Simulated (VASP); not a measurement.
# CoTePb2O6 (I4/mmm) in VASP: single point with PBE

Aim: the single point of CoTePb2O6 with PBE.

Everything below comes from runs of VASP 6.6.1. Logs are shortened: lines on timing, memory, paths and dates and some standing lists are left out, and cuts for length are marked.

**1. Starting point**

The structure is tetragonal, space group I4/mmm (No. 139). The conventional cell has a = 5.617 Å, b = 5.617 Å, c = 7.941 Å, α = 90.00°, β = 90.00°, γ = 90.00°. Around Pb (site symmetry -4m2) lie 12 O at 2.81 Å. Around Co (site symmetry 4/mmm) lie 6 O at 2.06 to 2.08 Å. Around Te (site symmetry 4/mmm) lie 6 O at 1.89 to 1.91 Å. Around O (site symmetry m2m) lie 1 Te at 1.89 Å and 1 Co at 2.08 Å. O (site symmetry 4mm) is surrounded by 1 Te at 1.91 Å and 1 Co at 2.06 Å.

**2. Single point, PBE**

File INCAR:

```
SYSTEM = CoTePb2O6
ALGO = Fast
EDIFF = 1E-7
ENCUT = 520
GGA = PE
ISIF = 2
ISMEAR = -1
LASPH = .True.
LCHARG = .False.
LREAL = .False.
LWAVE = .False.
NBANDS = 50
NELM = 100
PREC = Accurate
SIGMA = 0.1
```

File KPOINTS:

```
k-points
0
Gamma
  8 8 8
  0 0 0
```

File POSCAR:

```
CoTePb2O6
1.0
   -2.8084160000      2.8084160000      3.9705080000
    2.8084160000     -2.8084160000      3.9705080000
    2.8084160000      2.8084160000     -3.9705080000
Pb Co Te O
2 1 1 6
Direct
    0.2500000000      0.7500000000      0.5000000000
    0.7500000000      0.2500000000      0.5000000000
    0.0000000000      0.0000000000      0.0000000000
    0.5000000000      0.5000000000      0.0000000000
    0.2614500000      0.2614500000      0.5229000000
    0.2614500000      0.7385500000      0.0000000000
    0.7385500000      0.7385500000      0.4771000000
    0.7385500000      0.2614500000      0.0000000000
    0.2596000000      0.2596000000      0.0000000000
    0.7404000000      0.7404000000      0.0000000000
```

Potentials or basis: VASP PAW PBE potentials, release 64 (Pb_d, Co, Te, O).

Started as:

```
$ cat potpaw_PBE.64/Pb_d/POTCAR potpaw_PBE.64/Co/POTCAR potpaw_PBE.64/Te/POTCAR potpaw_PBE.64/O/POTCAR > POTCAR
$ mpirun -np 1 vasp_std > vasp.out
```

OUTCAR:

```text
SYSTEM = CoTePb2O6
   EDIFF = 1E-7
   ENCUT = 520
   GGA = PE
   ISIF = 2
   ISMEAR = -1
   LASPH = .True.
   LREAL = .False.
   NELM = 100
   PREC = Accurate

 ion  position               nearest neighbor table
   1  0.250  0.750  0.500-   9 2.81  10 2.81   9 2.81  10 2.81   6 2.81   7 2.81   8 2.81   5 2.81
                             5 2.81   7 2.81   8 2.81   6 2.81   4 3.44   3 3.44   4 3.44   3 3.44
   2  0.750  0.250  0.500-   9 2.81  10 2.81   9 2.81  10 2.81   8 2.81   7 2.81   6 2.81   5 2.81
                             7 2.81   5 2.81   6 2.81   8 2.81   4 3.44   3 3.44   4 3.44   3 3.44
   3  0.000  0.000  0.000-   9 2.06  10 2.06   8 2.08   5 2.08   6 2.08   7 2.08   2 3.44   1 3.44
                             2 3.44   1 3.44   2 3.44   1 3.44   2 3.44   1 3.44
   4  0.500  0.500  0.000-   5 1.89   6 1.89   7 1.89   8 1.89   9 1.91  10 1.91   1 3.44   2 3.44
                             1 3.44   2 3.44   1 3.44   2 3.44   1 3.44   2 3.44
   5  0.261  0.261  0.523-   4 1.89   3 2.08   1 2.81   2 2.81   1 2.81   2 2.81
   6  0.261  0.739  0.000-   4 1.89   3 2.08   2 2.81   1 2.81   1 2.81   2 2.81
   7  0.739  0.739  0.477-   4 1.89   3 2.08   1 2.81   2 2.81   2 2.81   1 2.81
   8  0.739  0.261  0.000-   4 1.89   3 2.08   1 2.81   2 2.81   2 2.81   1 2.81
   9  0.260  0.260  0.000-   4 1.91   3 2.06   1 2.81   2 2.81   1 2.81   2 2.81
  10  0.740  0.740  0.000-   4 1.91   3 2.06   1 2.81   2 2.81   1 2.81   2 2.81

  LATTYP: Found a body centered tetragonal cell.
 ALAT       =     5.6168320000
 C/A-ratio  =     1.4137891253

  Lattice vectors:

 A1 = (  -2.8084160000,   2.8084160000,   3.9705080000)
 A2 = (   2.8084160000,  -2.8084160000,   3.9705080000)
 A3 = (   2.8084160000,   2.8084160000,  -3.9705080000)

Analysis of symmetry for initial positions (statically):
=====================================================================
 Subroutine PRICEL returns:
 Original cell was already a primitive cell.

 Routine SETGRP: Setting up the symmetry group for a
 body centered tetragonal supercell.

 Subroutine GETGRP returns: Found 16 space group operations
 (whereof 16 operations were pure point group operations)
 out of a pool of 16 trial point group operations.

The static configuration has the point symmetry D_4h.

Analysis of symmetry for dynamics (positions and initial velocities):
=====================================================================
 Subroutine PRICEL returns:
 Original cell was already a primitive cell.

 Routine SETGRP: Setting up the symmetry group for a
 body centered tetragonal supercell.

 Subroutine GETGRP returns: Found 16 space group operations
 (whereof 16 operations were pure point group operations)
 out of a pool of 16 trial point group operations.

The dynamic configuration has the point symmetry D_4h.

 Subroutine INISYM returns: Found 16 space group operations
 (whereof 16 operations are pure point group operations),
 and found     1 'primitive' translations

----------------------------------------------------------------------------------------

                                     Primitive cell

  volume of cell :     125.2648

  direct lattice vectors                    reciprocal lattice vectors
    -2.808416000  2.808416000  3.970508000     0.000000000  0.178036302  0.125928471
     2.808416000 -2.808416000  3.970508000     0.178036302  0.000000000  0.125928471
     2.808416000  2.808416000 -3.970508000     0.178036302  0.178036302  0.000000000

  length of vectors
     5.615989195  5.615989195  5.615989195     0.218070871  0.218070871  0.251781353

  position of ions in fractional coordinates (direct lattice)
     0.250000000  0.750000000  0.500000000
     0.750000000  0.250000000  0.500000000
     0.000000000  0.000000000  0.000000000
     0.500000000  0.500000000  0.000000000
     0.261450000  0.261450000  0.522900000
     0.261450000  0.738550000  0.000000000
     0.738550000  0.738550000  0.477100000
     0.738550000  0.261450000  0.000000000
     0.259600000  0.259600000  0.000000000
     0.740400000  0.740400000  0.000000000

  ion indices of the primitive-cell ions
   primitive index   ion index
                 1           1
                 2           2
                 3           3
                 4           4
                 5           5
                 6           6
                 7           7
                 8           8
                 9           9
                10          10

----------------------------------------------------------------------------------------

 KPOINTS: k-points

Automatic generation of k-mesh.
 Grid dimensions read from file:
 generate k-points for:    8    8    8

 Generating k-lattice:

  Cartesian coordinates                     Fractional coordinates (reciprocal lattice)
     0.000000000  0.022254538  0.015741059     0.125000000  0.000000000  0.000000000
     0.022254538  0.000000000  0.015741059     0.000000000  0.125000000  0.000000000
     0.022254538  0.022254538  0.000000000     0.000000000  0.000000000  0.125000000

  Length of vectors
     0.027258859  0.027258859  0.031472669

  Shift w.r.t. Gamma in fractional coordinates (k-lattice)
     0.000000000  0.000000000  0.000000000

 Subroutine IBZKPT returns following result:
 ===========================================

 Found     59 irreducible k-points:

 Following reciprocal coordinates:
            Coordinates               Weight
  0.000000  0.000000  0.000000      1.000000
  0.125000  0.000000  0.000000      8.000000
  0.250000  0.000000  0.000000      8.000000
  0.375000 -0.000000  0.000000      8.000000
  0.500000  0.000000  0.000000      4.000000
  0.125000  0.125000  0.000000      8.000000
[... 16 lines left out ...]
  0.250000  0.125000  0.125000     16.000000
  0.375000  0.125000  0.125000      8.000000
 [... further k-points ...]
   k-points           NKPTS =     59   k-points in BZ     NKDIM =     59   number of bands    NBANDS=     50
   number of dos      NEDOS =    301   number of ions     NIONS =     10
   total plane-waves  NPLWV =  74088
   dimension x,y,z NGX =    42 NGY =   42 NGZ =   42
   dimension x,y,z NGXF=    84 NGYF=   84 NGZF=   84
   ions per type =               2   1   1   6
   NGX,Y,Z   is equivalent  to a cutoff of  12.43, 12.43, 12.43 a.u.
   NGXF,Y,Z  is equivalent  to a cutoff of  24.87, 24.87, 24.87 a.u.
 SYSTEM =  CoTePb2O6
   PREC   = accura    normal or accurate (medium, high low for compatibility)
   ISTART =      0    job   : 0-new  1-cont  2-samecut
   ICHARG =      2    charge: 1-file 2-atom 10-const
   ISPIN  =      1    spin polarized calculation?
   LNONCOLLINEAR =      F non collinear calculations
   LSORBIT =      F    spin-orbit coupling
   LASPH  =      T    aspherical Exc in radial PAW
   ENCUT  =  520.0 eV  38.22 Ry    6.18 a.u.  10.44 10.44 10.44*2*pi/ulx,y,z
   NELM   =    100;   NELMIN=  2; NELMDL= -5     # of ELM steps
   EDIFF  = 0.1E-06   stopping-criterion for ELM
   LREAL  =      F    real-space projection
   EDIFFG = 0.1E-05   stopping-criterion for IOM
   NSW    =      0    number of steps for IOM
   IBRION =     -1    ionic relax: 0-MD 1-quasi-New 2-CG
   NFREE  =      0    steps in history (QN), initial steepest desc. (CG)
   ISIF   =      2    stress and relaxation
   ISYM   =      2    0-nonsym 1-usesym 2-fastsym
   POTIM  = 0.5000    time-step for ionic-motion
   TEBEG  =    0.0;   TEEND  =   0.0 temperature during run
   PSTRESS=    0.0 pullay stress
   NELECT =      79.0000    total number of electrons
   NUPDOWN=      -1.0000    fix difference up-down
   EMIN   =  10.00;   EMAX   =-10.00  energy-range for DOS
   EFERMI =   0.00;   METHOD = LEGACY
   ISMEAR =    -1;   SIGMA  =   0.10  broadening in eV -4-tet -1-fermi 0-gaus
   EFERMI_NEDOS =   21; number of points for ismear=-14 and -15
   IALGO  =     68    algorithm
   IMIX   =      4    mixing-type and parameters
     AMIX     =   0.40;   BMIX     =  1.00
     AMIX_MAG =   1.60;   BMIX_MAG =  1.00
  volume/ion in A,a.u.               =      12.53        84.53
  Fermi-wavevector in a.u.,A,eV,Ry     =   1.403915  2.653015 26.816783  1.970978
  Thomas-Fermi vector in A             =   2.526529
   LORBIT       =      0    0 simple, 1 ext, 2 COOP (PROOUT), +10 PAW based schemes
   GGA     = PE    functional components
   LHFCALC =     F    Hartree Fock is set to
   AEXX    =    0.0000 exact exchange contribution
   IVDW    =     0    specifies the selected vdW correction
   LEPSILON=     F    determine dielectric tensor
   LRPA    =     F    only Hartree local field effects (RPA)
 non-spin polarized calculation
 RMM-DIIS sequential band-by-band and
  energy-cutoff  :      520.00
  volume of cell :      125.26
 maximum number of plane-waves:      3396
 NGX is ok and might be reduce to    42
   NGX = 21   NGY = 21   NGZ = 21

 number of electron      79.0000052 magnetization

 Free energy of the ion-electron system (eV)
  ---------------------------------------------------
  ext. energy  EPLUGINS =         0.00000000
  ---------------------------------------------------
  free energy    TOTEN  =       -55.73972993 eV

  energy without entropy =      -55.62034848  energy(sigma->0) =      -55.68003920

 E-fermi :   7.9624     XC(G=0): -11.4899

 val. band max:        7.9285060297   @ k =  -0.2500   0.5000   0.1250
 cond. band min:       8.0166607223   @ k =   0.1250   0.1250   0.1250
 fundamental gap:      0.0881546925
 Fermi energy:         7.9623831926

 k-point     1 :       0.0000    0.0000    0.0000
  band No.  band energies     occupation
      1     -13.5991      2.00000
      2     -11.2124      2.00000
      3     -11.2124      2.00000
      4     -11.1401      2.00000
      5     -10.1003      2.00000
      6     -10.0855      2.00000
[... 42 lines left out ...]
     49      14.4904      0.00000
     50      14.5100      0.00000
[... 1217 lines left out ...]
     49      15.1641      0.00000
     50      16.1212      0.00000

 [... further k-points ...]

------------------------ aborting loop because EDIFF is reached ----------------------------------------

  FORCE on cell =-STRESS in cart. coord.  units (eV):
  Direction    XX          YY          ZZ          XY          YZ          ZX
  --------------------------------------------------------------------------------------
  -------------------------------------------------------------------------------------
  Total        6.2878666      6.2878666      5.4295196      0.0000000     -0.0000000      0.0000000
  in kB       80.4238683     80.4238683     69.4453293      0.0000000     -0.0000000      0.0000000
  external PRESSURE =      76.7643553 kB  Pullay stress =       0.0000000 kB

 VOLUME and BASIS-vectors are now :
 -----------------------------------------------------------------------------
  energy-cutoff  :      520.00
  volume of cell :      125.26
      direct lattice vectors                 reciprocal lattice vectors
    -2.808416000  2.808416000  3.970508000     0.000000000  0.178036302  0.125928471
     2.808416000 -2.808416000  3.970508000     0.178036302  0.000000000  0.125928471
     2.808416000  2.808416000 -3.970508000     0.178036302  0.178036302  0.000000000

 POSITION                                       TOTAL-FORCE (eV/Angst)
 -----------------------------------------------------------------------------------
      2.80842     -0.00000      1.98525        -0.000000     -0.000000     -0.000000
     -0.00000      2.80842      1.98525        -0.000000     -0.000000     -0.000000
      0.00000      0.00000      0.00000        -0.000000     -0.000000     -0.000000
      0.00000      0.00000      3.97051        -0.000000     -0.000000     -0.000000
      1.46852      1.46852      0.00000        -1.542757     -1.542757      0.000000
      1.33990     -1.33990      3.97051         1.542757     -1.542757     -0.000000
      1.33990      1.33990      3.97051         1.542757      1.542757     -0.000000
     -1.33990      1.33990      3.97051        -1.542757      1.542757     -0.000000
      0.00000      0.00000      2.06149        -0.000000      0.000000     -1.875652
      0.00000      0.00000      5.87953        -0.000000     -0.000000      1.875652
 -----------------------------------------------------------------------------------
    total drift:                                0.000000     -0.000000     -0.000000

  FREE ENERGIE OF THE ION-ELECTRON SYSTEM (eV)
  ---------------------------------------------------
  free  energy   TOTEN  =       -55.7397299282 eV

  energy  without entropy=      -55.6203484810  energy(sigma->0) =      -55.68003920
```

It took 12 min on 1 thread of Intel Xeon Platinum 8488C (Sapphire Rapids), shared host; peak memory 0.5 GiB.

What came out:

* Free energy: -55.7397 eV
* Pressure: 7.7 GPa
* Largest force: 2.182 eV/Å
* Band gap on the k mesh: none (metal or under the smearing width)

Forces on the atoms (eV/Å):
```
Pb   0.000  0.000  0.000
Pb   0.000  0.000  0.000
Co   0.000  0.000  0.000
Te   0.000  0.000  0.000
O   -1.543 -1.543  0.000
O    1.543 -1.543  0.000
O    1.543  1.543  0.000
O   -1.543  1.543  0.000
O    0.000  0.000 -1.876
O    0.000  0.000  1.876
```

Stress tensor (GPa, compression positive):
```
8.04 0.00 0.00
0.00 8.04 0.00
0.00 0.00 6.94
```

Caveat: an odd number of electrons without spin polarisation forces a metal; a magnetic or distorted state may lie lower; the run has no spin polarisation; semilocal functionals often make such compounds metallic where correlation or magnetic order opens a gap, which also shifts bond lengths.
